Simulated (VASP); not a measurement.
# GdNi2B2C (I4/mmm) in VASP: single point with PBEsol+U

Aim: the single point of GdNi2B2C with PBEsol+U.

All numbers are computed with VASP 6.6.1; they aren't measurements. Logs are shortened: lines on timing, memory, paths and dates and some standing lists are left out, and cuts for length are marked.

## Step 1: The cell of the first run

The structure is tetragonal, space group I4/mmm (No. 139). The conventional cell has a = 3.585 Å, b = 3.585 Å, c = 10.292 Å, α = 90.00°, β = 90.00°, γ = 90.00°. Within 3.3 Å of Gd (site symmetry 4/mmm) lie 4 C at 2.54 Å and 8 B at 2.94 Å and 8 Ni at 3.14 Å. Within 2.8 Å of Ni (site symmetry -4m2) lie 4 B at 2.09 Å and 4 Ni at 2.54 Å. B (site symmetry 4mm) has 1 C at 1.50 Å within 2.0 Å. Within 2.0 Å of C (site symmetry 4/mmm) lie 2 B at 1.50 Å.

## Step 2: Single point, PBEsol+U, collinear spin, ferromagnetic start

INCAR reads:

```
SYSTEM = GdNi2B2C
PREC = Accurate
ENCUT = 520
EDIFF = 1E-6
ISMEAR = -1
SIGMA = 0.1
LREAL = .False.
LASPH = .True.
NELM = 150
ALGO = Normal
ISIF = 2
LWAVE = .False.
LCHARG = .False.
ISPIN = 2
MAGMOM = 6.9 0 0 0 0 0
LORBIT = 11
LMAXMIX = 6
LDAU = .True.
LDAUTYPE = 2
LDAUL = 3 -1 -1 -1
LDAUU = 6 0 0 0
LDAUJ = 0 0 0 0
LDAUPRINT = 1
GGA = PS
NBANDS = 37
KPAR = 4
```

KPOINTS reads:

```
regular mesh
0
Gamma
  14 14 14
  0 0 0
```

POSCAR reads:

```
GdNi2B2C
1.0
   -1.7926610000      1.7926610000      5.1462270000
    1.7926610000     -1.7926610000      5.1462270000
    1.7926610000      1.7926610000     -5.1462270000
Gd Ni B C
1 2 2 1
Direct
    0.0000000000      0.0000000000      0.0000000000
    0.7500000000      0.2500000000      0.5000000000
    0.2500000000      0.7500000000      0.5000000000
    0.3547150000      0.3547150000      0.0000000000
    0.6452850000      0.6452850000      0.0000000000
    0.5000000000      0.5000000000      0.0000000000
```

Potentials or basis: VASP PAW PBE potentials, release 64 (Gd, Ni, B, C).

Launch:

```
$ cat potpaw_PBE.64/Gd/POTCAR potpaw_PBE.64/Ni/POTCAR potpaw_PBE.64/B/POTCAR potpaw_PBE.64/C/POTCAR > POTCAR
$ mpirun -np 4 vasp_std > vasp.out
```

OUTCAR:

```text
SYSTEM = GdNi2B2C
   PREC = Accurate
   ENCUT = 520
   EDIFF = 1E-6
   ISMEAR = -1
   LREAL = .False.
   LASPH = .True.
   NELM = 150
   ISIF = 2
   ISPIN = 2
   LORBIT = 11
   GGA = PS

 ion  position               nearest neighbor table
   1  0.000  0.000  0.000-   6 2.54   6 2.54   6 2.54   6 2.54   3 3.14   2 3.14   3 3.14   2 3.14
                             2 3.14   2 3.14   3 3.14   3 3.14
   2  0.750  0.250  0.500-   4 2.09   5 2.09   4 2.09   5 2.09   3 2.54   3 2.54   3 2.54   3 2.54
                             1 3.14   1 3.14   1 3.14   1 3.14
   3  0.250  0.750  0.500-   4 2.09   5 2.09   4 2.09   5 2.09   2 2.54   2 2.54   2 2.54   2 2.54
                             1 3.14   1 3.14   1 3.14   1 3.14
   4  0.355  0.355  0.000-   6 1.50   3 2.09   2 2.09   3 2.09   2 2.09
   5  0.645  0.645  0.000-   6 1.50   2 2.09   3 2.09   2 2.09   3 2.09
   6  0.500  0.500  0.000-   4 1.50   5 1.50   1 2.54   1 2.54   1 2.54   1 2.54

  LATTYP: Found a body centered tetragonal cell.
 ALAT       =     3.5853220000
 C/A-ratio  =     2.8707195616

  Lattice vectors:

 A1 = (  -1.7926610000,   1.7926610000,   5.1462270000)
 A2 = (   1.7926610000,  -1.7926610000,   5.1462270000)
 A3 = (   1.7926610000,   1.7926610000,  -5.1462270000)

Analysis of symmetry for initial positions (statically):
=====================================================================
 Subroutine PRICEL returns:
 Original cell was already a primitive cell.

 Routine SETGRP: Setting up the symmetry group for a
 body centered tetragonal supercell.

 Subroutine GETGRP returns: Found 16 space group operations
 (whereof 16 operations were pure point group operations)
 out of a pool of 16 trial point group operations.

The static configuration has the point symmetry D_4h.

Analysis of symmetry for dynamics (positions and initial velocities):
=====================================================================
 Subroutine PRICEL returns:
 Original cell was already a primitive cell.

 Routine SETGRP: Setting up the symmetry group for a
 body centered tetragonal supercell.

 Subroutine GETGRP returns: Found 16 space group operations
 (whereof 16 operations were pure point group operations)
 out of a pool of 16 trial point group operations.

The dynamic configuration has the point symmetry D_4h.

Analysis of structural, dynamic, and magnetic symmetry:
=====================================================================
 Subroutine PRICEL returns:
 Original cell was already a primitive cell.

 Routine SETGRP: Setting up the symmetry group for a
 body centered tetragonal supercell.

 Subroutine GETGRP returns: Found 16 space group operations
 (whereof 16 operations were pure point group operations)
[... 157 lines left out ...]

  0.9911 -0.0000 -0.0004 -0.0000  0.0000 -0.0000  0.0000
 -0.0000  0.9914  0.0000 -0.0000 -0.0000  0.0000  0.0000
 -0.0004  0.0000  0.9899  0.0000  0.0000 -0.0000  0.0000
 -0.0000 -0.0000  0.0000  0.9908  0.0000  0.0000 -0.0000
  0.0000 -0.0000  0.0000  0.0000  0.9899 -0.0000  0.0004
 -0.0000  0.0000 -0.0000  0.0000 -0.0000  0.9902 -0.0000
  0.0000  0.0000  0.0000 -0.0000  0.0004 -0.0000  0.9911

spin component  2

  0.0072  0.0000 -0.0032  0.0000  0.0000  0.0000  0.0000
  0.0000  0.0048 -0.0000  0.0000  0.0000  0.0000 -0.0000
 -0.0032 -0.0000  0.0059 -0.0000  0.0000  0.0000 -0.0000
  0.0000  0.0000 -0.0000  0.0027 -0.0000 -0.0000  0.0000
  0.0000  0.0000  0.0000 -0.0000  0.0059 -0.0000  0.0032
  0.0000  0.0000  0.0000 -0.0000 -0.0000  0.0034  0.0000
  0.0000 -0.0000 -0.0000  0.0000  0.0032  0.0000  0.0072

 occupancies and eigenvectors

  o =  0.0027  v =  0.0000  0.0000  0.0000  0.0000  0.0000  0.0000  0.0000  0.0000  0.0000  0.0000  1.0000  0.0000  0.0000 -0.0000      0.0000  0.0000  0.0000  0.0000  0.0000  0.0000  0.0000  0.0000  0.0000  0.0000  0.0000  0.0000  0.0000  0.0000
  o =  0.0033  v =  0.0000  0.0000  0.0000  0.0000  0.0000  0.0000  0.0000 -0.0047 -0.0000 -0.0057 -0.0000  0.7731  0.0000 -0.6343      0.0000  0.0000  0.0000  0.0000  0.0000  0.0000  0.0000  0.0000  0.0000  0.0000  0.0000  0.0000  0.0000  0.0000
  o =  0.0033  v =  0.0000  0.0000  0.0000  0.0000  0.0000  0.0000  0.0000  0.6343  0.0000  0.7731 -0.0000  0.0057 -0.0000 -0.0047      0.0000  0.0000  0.0000  0.0000  0.0000  0.0000  0.0000  0.0000  0.0000  0.0000  0.0000  0.0000  0.0000  0.0000
  o =  0.0034  v =  0.0000  0.0000  0.0000  0.0000  0.0000  0.0000  0.0000  0.0000 -0.0000  0.0000 -0.0000 -0.0000  1.0000  0.0000      0.0000  0.0000  0.0000  0.0000  0.0000  0.0000  0.0000  0.0000  0.0000  0.0000  0.0000  0.0000  0.0000  0.0000
  o =  0.0048  v =  0.0000  0.0000  0.0000  0.0000  0.0000  0.0000  0.0000 -0.0000  1.0000 -0.0000 -0.0000  0.0000 -0.0000  0.0000      0.0000  0.0000  0.0000  0.0000  0.0000  0.0000  0.0000  0.0000  0.0000  0.0000  0.0000  0.0000  0.0000  0.0000
  o =  0.0098  v =  0.0000  0.0000  0.0000  0.0000  0.0000  0.0000  0.0000  0.0000  0.0000 -0.0000 -0.0000 -0.6343  0.0000 -0.7731      0.0000  0.0000  0.0000  0.0000  0.0000  0.0000  0.0000  0.0000  0.0000  0.0000  0.0000  0.0000  0.0000  0.0000
  o =  0.0098  v =  0.0000  0.0000  0.0000  0.0000  0.0000  0.0000  0.0000  0.7731  0.0000 -0.6343  0.0000  0.0000 -0.0000  0.0000      0.0000  0.0000  0.0000  0.0000  0.0000  0.0000  0.0000  0.0000  0.0000  0.0000  0.0000  0.0000  0.0000  0.0000
  o =  0.9898  v = -0.0000  0.0000  0.0000 -0.0000 -0.9609  0.0000  0.2770  0.0000  0.0000  0.0000  0.0000  0.0000  0.0000  0.0000      0.0000  0.0000  0.0000  0.0000  0.0000  0.0000  0.0000  0.0000  0.0000  0.0000  0.0000  0.0000  0.0000  0.0000
  o =  0.9898  v = -0.2770  0.0000 -0.9609  0.0000 -0.0000 -0.0000  0.0000  0.0000  0.0000  0.0000  0.0000  0.0000  0.0000  0.0000      0.0000  0.0000  0.0000  0.0000  0.0000  0.0000  0.0000  0.0000  0.0000  0.0000  0.0000  0.0000  0.0000  0.0000
  o =  0.9902  v =  0.0000  0.0000  0.0000  0.0000 -0.0000 -1.0000  0.0000  0.0000  0.0000  0.0000  0.0000  0.0000  0.0000  0.0000      0.0000  0.0000  0.0000  0.0000  0.0000  0.0000  0.0000  0.0000  0.0000  0.0000  0.0000  0.0000  0.0000  0.0000
  o =  0.9908  v =  0.0000  0.0000 -0.0000  1.0000 -0.0000  0.0000  0.0000  0.0000  0.0000  0.0000  0.0000  0.0000  0.0000  0.0000      0.0000  0.0000  0.0000  0.0000  0.0000  0.0000  0.0000  0.0000  0.0000  0.0000  0.0000  0.0000  0.0000  0.0000
  o =  0.9912  v = -0.9609 -0.0000  0.2770  0.0000 -0.0000  0.0000 -0.0000  0.0000  0.0000  0.0000  0.0000  0.0000  0.0000  0.0000      0.0000  0.0000  0.0000  0.0000  0.0000  0.0000  0.0000  0.0000  0.0000  0.0000  0.0000  0.0000  0.0000  0.0000
  o =  0.9912  v = -0.0000  0.0000  0.0000 -0.0000  0.2770 -0.0000  0.9609  0.0000  0.0000  0.0000  0.0000  0.0000  0.0000  0.0000      0.0000  0.0000  0.0000  0.0000  0.0000  0.0000  0.0000  0.0000  0.0000  0.0000  0.0000  0.0000  0.0000  0.0000
  o =  0.9914  v = -0.0000  1.0000  0.0000 -0.0000  0.0000  0.0000 -0.0000  0.0000  0.0000  0.0000  0.0000  0.0000  0.0000  0.0000      0.0000  0.0000  0.0000  0.0000  0.0000  0.0000  0.0000  0.0000  0.0000  0.0000  0.0000  0.0000  0.0000  0.0000

 number of electron      48.0000005 magnetization       7.1258789

 Free energy of the ion-electron system (eV)
  ---------------------------------------------------
  ext. energy  EPLUGINS =         0.00000000
  ---------------------------------------------------
  free energy    TOTEN  =       -50.84475126 eV

  energy without entropy =      -50.76017114  energy(sigma->0) =      -50.80246120

 E-fermi :   6.8940     XC(G=0): -12.4305

 val. band max:        6.8929449699   @ k =  -0.2143  -0.3571   0.1429
 cond. band min:       6.8955476109   @ k =   0.5000   0.2857   0.0714
 fundamental gap:      0.0026026411
 Fermi energy:         6.8940161745

 spin component 1

 k-point     1 :       0.0000    0.0000    0.0000
  band No.  band energies     occupation
      1     -37.8981      1.00000
      2     -15.3472      1.00000
      3     -15.1891      1.00000
      4     -15.1891      1.00000
      5      -6.6281      1.00000
      6      -1.7740      1.00000
[... 1865 lines left out ...]
     35      13.4522      0.00000
     36      13.7248      0.00000

 [... further k-points ...]

 [bands above 36 left out]

------------------------ aborting loop because EDIFF is reached ----------------------------------------

  FORCE on cell =-STRESS in cart. coord.  units (eV):
  Direction    XX          YY          ZZ          XY          YZ          ZX
  --------------------------------------------------------------------------------------
  -------------------------------------------------------------------------------------
  Total       -2.0711090     -2.0711090     -1.5951409      0.0000000      0.0000000      0.0000000
  in kB      -50.1612410    -50.1612410    -38.6335268      0.0000000      0.0000000      0.0000000
  external PRESSURE =     -46.3186696 kB  Pullay stress =       0.0000000 kB

 VOLUME and BASIS-vectors are now :
 -----------------------------------------------------------------------------
  energy-cutoff  :      520.00
  volume of cell :       66.15
      direct lattice vectors                 reciprocal lattice vectors
    -1.792661000  1.792661000  5.146227000     0.000000000  0.278914976  0.097158559
     1.792661000 -1.792661000  5.146227000     0.278914976  0.000000000  0.097158559
     1.792661000  1.792661000 -5.146227000     0.278914976  0.278914976  0.000000000

 POSITION                                       TOTAL-FORCE (eV/Angst)
 -----------------------------------------------------------------------------------
      0.00000      0.00000      0.00000        -0.000000     -0.000000      0.000000
     -0.00000      1.79266      2.57311        -0.000000     -0.000000      0.000000
      1.79266     -0.00000      2.57311        -0.000000     -0.000000      0.000000
      0.00000      0.00000      3.65089        -0.000000     -0.000000     -0.209397
      0.00000      0.00000      6.64157         0.000000      0.000000      0.209397
      0.00000      0.00000      5.14623        -0.000000     -0.000000      0.000000
 -----------------------------------------------------------------------------------
    total drift:                                0.000000     -0.000000      0.000000

  FREE ENERGIE OF THE ION-ELECTRON SYSTEM (eV)
  ---------------------------------------------------
  free  energy   TOTEN  =       -50.8447512624 eV

  energy  without entropy=      -50.7601711413  energy(sigma->0) =      -50.80246120

 total charge

# of ion       s       p       d       f       tot
--------------------------------------------------
    1        2.022   5.625   0.592   6.964  15.203
    2        0.520   0.594   8.397   0.000   9.512
    3        0.520   0.594   8.397   0.000   9.512
    4        0.695   1.206   0.000   0.000   1.901
    5        0.695   1.206   0.000   0.000   1.901
    6        0.883   1.649   0.000   0.000   2.532
--------------------------------------------------
tot          5.335  10.874  17.387   6.964  40.560

 magnetization (x)

# of ion       s       p       d       f       tot
--------------------------------------------------
    1       -0.006  -0.076   0.075   6.892   6.885
    2       -0.003   0.002   0.017   0.000   0.016
    3       -0.003   0.002   0.017   0.000   0.016
    4       -0.002  -0.004   0.000   0.000  -0.006
    5       -0.002  -0.004   0.000   0.000  -0.006
    6       -0.004  -0.023   0.000   0.000  -0.027
--------------------------------------------------
tot         -0.019  -0.103   0.108   6.892   6.878
```

It took 26 min on 4 MPI ranks of Intel Xeon Platinum 8559C (Emerald Rapids), shared host; peak memory 1.2 GiB.

What came out:

```
Free energy                                           : -50.8448 eV
Pressure                                              : -4.6 GPa
Largest force                                         : 0.209 eV/Å
Net moment                                            : 7.13 μB per cell
Site moments                                          : Gd +6.88; Ni +0.02; B -0.01; C -0.03 μB
Valence electrons inside the program's atomic spheres : Gd 15.20; Ni 9.51; B 1.90; C 2.53
```

Forces in eV/Å, atoms in the order of the input:
```
Gd   0.000  0.000  0.000
Ni   0.000  0.000  0.000
Ni   0.000  0.000  0.000
B    0.000  0.000 -0.209
B    0.000  0.000  0.209
C    0.000  0.000  0.000
```

Stress tensor (GPa, compression positive):
```
-5.02  0.00  0.00
 0.00 -5.02  0.00
 0.00  0.00 -3.86
```

Levels at points of the mesh, in eV from the Fermi level:
Spin up:
| k point | band 24 | band 25 | band 26 | band 27 | band 28 | band 29 | band 30 | band 31 |
| --- | --- | --- | --- | --- | --- | --- | --- | --- |
| (0.00, 0.00, 0.00) | -0.96 | -0.96 | -0.91 | -0.91 | -0.86 | -0.60 | 0.71 | 3.69 |
| (0.50, 0.00, 0.00) | -2.10 | -2.04 | -2.02 | -1.65 | 0.97 | 1.41 | 2.62 | 3.14 |
| (0.50, 0.50, 0.00) | -1.92 | -1.71 | -1.48 | -1.47 | -0.88 | -0.11 | 1.72 | 3.75 |
| (0.50, 0.50, 0.50) | -1.26 | -1.26 | -1.20 | -0.60 | 0.16 | 2.34 | 2.34 | 2.51 |
Spin down:
```csv
k point,band 16,band 17,band 18,band 19,band 20,band 21,band 22,band 23,band 24,band 25
"(0.00, 0.00, 0.00)",-1.19,-1.18,-1.18,-0.78,-0.78,-0.56,-0.28,0.79,3.55,3.87
"(0.50, 0.00, 0.00)",-2.30,-2.09,-2.01,-1.98,-1.58,0.89,1.72,2.31,3.55,3.72
"(0.50, 0.50, 0.00)",-2.35,-1.85,-1.58,-1.47,-1.47,-0.88,-0.04,1.48,2.74,3.78
"(0.50, 0.50, 0.50)",-1.74,-1.27,-1.27,-1.19,-0.56,0.60,1.86,1.86,2.83,2.83
```

Eigenvalues of the final occupation matrices:
```
    site  spin  trace                         eigenvalues
site 1 f     1   6.93  0.99 0.99 0.99 0.99 0.99 0.99 0.99
site 1 f     2   0.04  0.00 0.00 0.00 0.00 0.00 0.01 0.01
```

Caveat: the cell stands under tension; the PAW data sets were made with another functional, which shifts forces and pressure a little; spin-orbit coupling is left out, which moves the levels of the heavy elements. The state reached can hang on the start; a lower one may exist.
